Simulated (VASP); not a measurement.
# SrI2O6 (C2/c) in VASP: single point with PBE

Aim: the single point of SrI2O6 with PBE.

Program: VASP 6.6.1. These are calculated values, not measurements. Logs are shortened: lines on timing, memory, paths and dates and some standing lists are left out, and cuts for length are marked.

## (1) Starting point

It takes space group C2/c (No. 15, monoclinic). Conventional cell: a = 11.977 Å, b = 7.965 Å, c = 7.921 Å, α = 90.00°, β = 126.92°, γ = 90.00°. Sr (site symmetry 2) is surrounded by 8 O at 2.62 to 2.76 Å. I (site symmetry 1) has 3 O at 1.81 to 1.83 Å as nearest neighbours. O (site symmetry 1) has 1 I at 1.81 Å as nearest neighbours. O (site symmetry 1) is surrounded by 1 I at 1.83 Å. O (site symmetry 1) is surrounded by 1 I at 1.81 Å.

The cell comes from a database or a generator and needn't be the stable form of this composition.

## (2) Single point, PBE

Input file INCAR:

```
SYSTEM = SrI2O6
PREC = Accurate
ENCUT = 520
EDIFF = 1E-6
ISMEAR = 0
SIGMA = 0.1
LREAL = Auto
LASPH = .TRUE.
NELM = 100
ALGO = Fast
ISIF = 2
LWAVE = .FALSE.
LCHARG = .FALSE.
GGA = PE
NBANDS = 75
```

Input file KPOINTS:

```
Automatic mesh
0
G
  4 4 4
  0 0 0
```

Input file POSCAR:

```
SrI2O6
1.0
    5.9886720000     -3.9823030000      0.0000000000
    5.9886720000      3.9823030000      0.0000000000
   -4.7580660000      0.0000000000      6.3331400000
Sr I O
2 4 12
Direct
    0.6467760000      0.3532240000      0.2500000000
    0.3532240000      0.6467760000      0.7500000000
    0.7861530000      0.8464550000      0.7936870000
    0.8464550000      0.7861530000      0.2936870000
    0.1535450000      0.2138470000      0.7063130000
    0.2138470000      0.1535450000      0.2063130000
    0.2479070000      0.9252860000      0.5777840000
    0.9272630000      0.7091570000      0.5118420000
    0.3115930000      0.4098410000      0.3560240000
    0.5901590000      0.6884070000      0.1439760000
    0.9252860000      0.2479070000      0.0777840000
    0.7091570000      0.9272630000      0.0118430000
    0.2908430000      0.0727370000      0.9881580000
    0.0747140000      0.7520930000      0.9222160000
    0.4098410000      0.3115930000      0.8560240000
    0.6884070000      0.5901590000      0.6439760000
    0.0727370000      0.2908430000      0.4881570000
    0.7520930000      0.0747140000      0.4222170000
```

Potentials or basis: VASP PAW PBE potentials, release 64 (Sr_sv, I, O).

The run is started by

```console
$ cat potpaw_PBE.64/Sr_sv/POTCAR potpaw_PBE.64/I/POTCAR potpaw_PBE.64/O/POTCAR > POTCAR
$ mpirun -np 1 vasp_std > vasp.out
```

OUTCAR:

```text
SYSTEM = SrI2O6
   PREC = Accurate
   ENCUT = 520
   EDIFF = 1E-6
   ISMEAR = 0
   LREAL = Auto
   LASPH = .TRUE.
   NELM = 100
   ISIF = 2
   GGA = PE

 ion  position               nearest neighbor table
   1  0.647  0.353  0.250-  15 2.62  16 2.62  11 2.64  18 2.64  17 2.67  12 2.67   9 2.76  10 2.76
                             8 3.07  13 3.07   4 3.71   6 3.71   5 3.87   3 3.87   6 3.90   4 3.90
   2  0.353  0.647  0.750-   9 2.62  10 2.62   7 2.64  14 2.64  13 2.67   8 2.67  15 2.76  16 2.76
                            12 3.07  17 3.07   3 3.71   5 3.71   6 3.87   4 3.87   3 3.90   5 3.90
   3  0.786  0.846  0.794-  16 1.81  14 1.81  12 1.83   8 2.51   2 3.71   1 3.87   2 3.90   1 3.91

   4  0.846  0.786  0.294-  10 1.81  18 1.81   8 1.83  12 2.51   1 3.71   2 3.87   1 3.90   2 3.91

   5  0.154  0.214  0.706-  15 1.81   7 1.81  17 1.83  13 2.51   2 3.71   1 3.87   2 3.90   1 3.91

   6  0.214  0.154  0.206-   9 1.81  11 1.81  13 1.83  17 2.51   1 3.71   2 3.87   1 3.90   2 3.91

   7  0.248  0.925  0.578-   5 1.81   2 2.64
   8  0.927  0.709  0.512-   4 1.83   3 2.51   2 2.67   1 3.07
   9  0.312  0.410  0.356-   6 1.81   2 2.62   1 2.76
  10  0.590  0.688  0.144-   4 1.81   2 2.62   1 2.76
  11  0.925  0.248  0.078-   6 1.81   1 2.64
  12  0.709  0.927  0.012-   3 1.83   4 2.51   1 2.67   2 3.07
  13  0.291  0.073  0.988-   6 1.83   5 2.51   2 2.67   1 3.07
  14  0.075  0.752  0.922-   3 1.81   2 2.64
  15  0.410  0.312  0.856-   5 1.81   1 2.62   2 2.76
  16  0.688  0.590  0.644-   3 1.81   1 2.62   2 2.76
  17  0.073  0.291  0.488-   5 1.83   6 2.51   1 2.67   2 3.07
  18  0.752  0.075  0.422-   4 1.81   1 2.64

  LATTYP: Found a base centered monoclinic cell.
 ALAT       =    11.9773440000
 B/A-ratio  =     0.6649726350
 C/A-ratio  =     0.6613615108
 COS(beta)  =    -0.6006631954

  Lattice vectors:

 A1 = (   5.9886720000,  -3.9823030000,   0.0000000000)
 A2 = (   5.9886720000,   3.9823030000,   0.0000000000)
 A3 = (  -4.7580660000,   0.0000000000,   6.3331400000)

Analysis of symmetry for initial positions (statically):
=====================================================================
 Subroutine PRICEL returns:
 Original cell was already a primitive cell.

 Routine SETGRP: Setting up the symmetry group for a
 base centered monoclinic supercell.

 Subroutine GETGRP returns: Found  4 space group operations
 (whereof  2 operations were pure point group operations)
 out of a pool of  4 trial point group operations.

The static configuration has the point symmetry S_2 .
 The point group associated with its full space group is C_2h.

Analysis of symmetry for dynamics (positions and initial velocities):
=====================================================================
 Subroutine PRICEL returns:
 Original cell was already a primitive cell.

 Routine SETGRP: Setting up the symmetry group for a
 base centered monoclinic supercell.

 Subroutine GETGRP returns: Found  4 space group operations
 (whereof  2 operations were pure point group operations)
 out of a pool of  4 trial point group operations.

The dynamic configuration has the point symmetry S_2 .
 The point group associated with its full space group is C_2h.

 Subroutine INISYM returns: Found  4 space group operations
 (whereof  2 operations are pure point group operations),
 and found     1 'primitive' translations

----------------------------------------------------------------------------------------

                                     Primitive cell

  volume of cell :     302.0744

  direct lattice vectors                    reciprocal lattice vectors
     5.988672000 -3.982303000  0.000000000     0.083490964 -0.125555489  0.062726470
     5.988672000  3.982303000  0.000000000     0.083490964  0.125555489  0.062726470
    -4.758066000  0.000000000  6.333140000     0.000000000  0.000000000  0.157899557

  length of vectors
     7.191865510  7.191865510  7.921354324     0.163308089  0.163308089  0.157899557

  position of ions in fractional coordinates (direct lattice)
     0.646776000  0.353224000  0.250000000
     0.353224000  0.646776000  0.750000000
     0.786153000  0.846455000  0.793687000
     0.846455000  0.786153000  0.293687000
     0.153545000  0.213847000  0.706313000
     0.213847000  0.153545000  0.206313000
[... 10 lines left out ...]
     0.072737000  0.290843000  0.488157000
     0.752093000  0.074714000  0.422217000

  ion indices of the primitive-cell ions
   primitive index   ion index
                 1           1
                 2           2
                 3           3
                 4           4
                 5           5
                 6           6
[... 10 lines left out ...]
                17          17
                18          18

----------------------------------------------------------------------------------------

 KPOINTS: Automatic mesh

Automatic generation of k-mesh.
 Grid dimensions read from file:
 generate k-points for:    4    4    4

 Generating k-lattice:

  Cartesian coordinates                     Fractional coordinates (reciprocal lattice)
     0.020872741 -0.031388872  0.015681618     0.250000000  0.000000000 -0.000000000
     0.020872741  0.031388872  0.015681618     0.000000000  0.250000000 -0.000000000
     0.000000000  0.000000000  0.039474889     0.000000000  0.000000000  0.250000000

  Length of vectors
     0.040827022  0.040827022  0.039474889

  Shift w.r.t. Gamma in fractional coordinates (k-lattice)
     0.000000000  0.000000000  0.000000000

 Subroutine IBZKPT returns following result:
 ===========================================

 Found     24 irreducible k-points:

 Following reciprocal coordinates:
            Coordinates               Weight
  0.000000  0.000000  0.000000      1.000000
  0.250000  0.000000  0.000000      4.000000
  0.500000  0.000000  0.000000      2.000000
  0.250000  0.250000  0.000000      2.000000
  0.500000  0.250000  0.000000      4.000000
 -0.250000  0.250000  0.000000      2.000000
[... 16 lines left out ...]
 -0.250000  0.250000  0.500000      2.000000
  0.500000  0.500000  0.500000      1.000000
   k-points           NKPTS =     24   k-points in BZ     NKDIM =     24   number of bands    NBANDS=     75
   number of dos      NEDOS =    301   number of ions     NIONS =     18
   total plane-waves  NPLWV = 174960
   dimension x,y,z NGX =    54 NGY =   54 NGZ =   60
   dimension x,y,z NGXF=   108 NGYF=  108 NGZF=  120
   ions per type =               2   4  12
   NGX,Y,Z   is equivalent  to a cutoff of  12.48, 12.48, 12.59 a.u.
   NGXF,Y,Z  is equivalent  to a cutoff of  24.97, 24.97, 25.18 a.u.
 SYSTEM =  SrI2O6
   PREC   = accura    normal or accurate (medium, high low for compatibility)
   ISTART =      0    job   : 0-new  1-cont  2-samecut
   ICHARG =      2    charge: 1-file 2-atom 10-const
   ISPIN  =      1    spin polarized calculation?
   LNONCOLLINEAR =      F non collinear calculations
   LSORBIT =      F    spin-orbit coupling
   LASPH  =      T    aspherical Exc in radial PAW
   ENCUT  =  520.0 eV  38.22 Ry    6.18 a.u.  13.37 13.37 14.73*2*pi/ulx,y,z
   NELM   =    100;   NELMIN=  2; NELMDL= -5     # of ELM steps
   EDIFF  = 0.1E-05   stopping-criterion for ELM
   LREAL  =      T    real-space projection
   EDIFFG = 0.1E-04   stopping-criterion for IOM
   NSW    =      0    number of steps for IOM
[... 5 lines left out ...]
   TEBEG  =    0.0;   TEEND  =   0.0 temperature during run
   PSTRESS=    0.0 pullay stress
   NELECT =     120.0000    total number of electrons
   NUPDOWN=      -1.0000    fix difference up-down
   EMIN   =  10.00;   EMAX   =-10.00  energy-range for DOS
   EFERMI =   0.00;   METHOD = LEGACY
   ISMEAR =     0;   SIGMA  =   0.10  broadening in eV -4-tet -1-fermi 0-gaus
   EFERMI_NEDOS =   21; number of points for ismear=-14 and -15
   IALGO  =     68    algorithm
   IMIX   =      4    mixing-type and parameters
     AMIX     =   0.40;   BMIX     =  1.00
     AMIX_MAG =   1.60;   BMIX_MAG =  1.00
  volume/ion in A,a.u.               =      16.78       113.25
  Fermi-wavevector in a.u.,A,eV,Ry     =   1.203457  2.274204 19.705440  1.448309
  Thomas-Fermi vector in A             =   2.339210
   LORBIT       =      0    0 simple, 1 ext, 2 COOP (PROOUT), +10 PAW based schemes
   GGA     = PE    functional components
   LHFCALC =     F    Hartree Fock is set to
   AEXX    =    0.0000 exact exchange contribution
   IVDW    =     0    specifies the selected vdW correction
   LEPSILON=     F    determine dielectric tensor
   LRPA    =     F    only Hartree local field effects (RPA)
 non-spin polarized calculation
 RMM-DIIS sequential band-by-band and
 Gauss-broadening in eV      SIGMA  =   0.10
  energy-cutoff  :      520.00
  volume of cell :      302.07
 maximum number of plane-waves:      8158
 NGX is ok and might be reduce to    54
   NGX = 27   NGY = 27   NGZ = 29

 number of electron     120.0000012 magnetization

 Free energy of the ion-electron system (eV)
  ---------------------------------------------------
  ext. energy  EPLUGINS =         0.00000000
  ---------------------------------------------------
  free energy    TOTEN  =       -87.96680458 eV

  energy without entropy =      -87.96680458  energy(sigma->0) =      -87.96680458

 E-fermi :   2.7311     XC(G=0):  -9.2433

 val. band max:        2.2364793675   @ k =   0.2500   0.2500   0.0000
 cond. band min:       5.7377378140   @ k =   0.5000   0.0000   0.0000
 fundamental gap:      3.5012584465
 Fermi energy:         2.7311350294

 k-point     1 :       0.0000    0.0000    0.0000
  band No.  band energies     occupation
      1     -29.8697      2.00000
      2     -29.8646      2.00000
      3     -17.9709      2.00000
      4     -17.5624      2.00000
      5     -17.4509      2.00000
      6     -17.3172      2.00000
[... 64 lines left out ...]
     71       8.5520      0.00000
     72       9.0423      0.00000
[... 1723 lines left out ...]
     71       8.6384      0.00000
     72       8.6385      0.00000
 [bands above 72 left out]

------------------------ aborting loop because EDIFF is reached ----------------------------------------

  FORCE on cell =-STRESS in cart. coord.  units (eV):
  Direction    XX          YY          ZZ          XY          YZ          ZX
  --------------------------------------------------------------------------------------
  -------------------------------------------------------------------------------------
  Total        8.4814379      8.0277124      8.3029358      0.0000000      0.0000000      0.6194144
  in kB       44.9848377     42.5783155     44.0380774      0.0000000      0.0000000      3.2853222
  external PRESSURE =      43.8670769 kB  Pullay stress =       0.0000000 kB

 VOLUME and BASIS-vectors are now :
 -----------------------------------------------------------------------------
  energy-cutoff  :      520.00
  volume of cell :      302.07
      direct lattice vectors                 reciprocal lattice vectors
     5.988672000 -3.982303000  0.000000000     0.083490964 -0.125555489  0.062726470
     5.988672000  3.982303000  0.000000000     0.083490964  0.125555489  0.062726470
    -4.758066000  0.000000000  6.333140000     0.000000000  0.000000000  0.157899557

 POSITION                                       TOTAL-FORCE (eV/Angst)
 -----------------------------------------------------------------------------------
      4.79916     -1.16901      1.58329         0.000000     -0.002851      0.000000
      2.42012      1.16901      4.74986         0.000000      0.002851      0.000000
      6.00074      0.24014      5.02653         0.656501      0.539429     -0.375535
      8.37977     -0.24014      1.85996         0.656501     -0.539429     -0.375535
     -1.16049      0.24014      4.47318        -0.656501      0.539429      0.375535
      1.21854     -0.24014      1.30661        -0.656501     -0.539429      0.375535
[... 10 lines left out ...]
     -0.14532      0.86856      3.09157         0.331505      0.212531     -0.459106
      2.94254     -2.69753      2.67396         0.183144      0.580103      0.350105
 -----------------------------------------------------------------------------------
    total drift:                                0.006236      0.000734     -0.008344

  FREE ENERGIE OF THE ION-ELECTRON SYSTEM (eV)
  ---------------------------------------------------
  free  energy   TOTEN  =       -87.9668045815 eV

  energy  without entropy=      -87.9668045815  energy(sigma->0) =      -87.96680458
```

Wall time 19 min (1 thread of AMD EPYC 9R45 (Zen 5), shared host); peak memory 0.6 GiB.

What came out:

```
Free energy            : -87.9668 eV
Pressure               : 4.4 GPa
Largest force          : 0.929 eV/Å
Band gap on the k mesh : 3.50 eV, indirect (least direct gap 3.56 eV)
```

Forces on the atoms (eV/Å):
```
Sr   0.000 -0.003  0.000
Sr   0.000  0.003  0.000
I    0.657  0.539 -0.376
I    0.657 -0.539 -0.376
I   -0.657  0.539  0.376
I   -0.657 -0.539  0.376
O   -0.183 -0.580 -0.350
O   -0.332 -0.213  0.459
O    0.527  0.226  0.351
O   -0.527  0.226 -0.351
O   -0.183  0.580 -0.350
O   -0.332  0.213  0.459
O    0.332 -0.213 -0.459
O    0.183 -0.580  0.350
O    0.527 -0.226  0.351
O   -0.527 -0.226 -0.351
O    0.332  0.213 -0.459
O    0.183  0.580  0.350
```

Levels at points of the mesh, in eV from the valence-band top:
```
           k point  band 57  band 58  band 59  band 60  band 61  band 62  band 63  band 64
(0.00, 0.00, 0.00)    -0.40    -0.16    -0.16    -0.03     3.74     3.91     4.40     4.59
(0.50, 0.00, 0.00)    -0.45    -0.37    -0.17    -0.06     3.50     3.98     4.30     4.44
(0.50, 0.50, 0.00)    -0.45    -0.38    -0.22    -0.06     3.68     3.98     4.25     4.44
(0.00, 0.00, 0.50)    -0.52    -0.52    -0.27    -0.27     4.26     4.27     4.65     4.65
(0.50, 0.00, 0.50)    -0.49    -0.42    -0.42    -0.35     4.32     4.43     4.60     4.72
(0.50, 0.50, 0.50)    -0.43    -0.43    -0.28    -0.28     4.16     4.16     4.64     4.64
```

Caveat: spin-orbit coupling is left out, which moves the levels of the heavy elements.
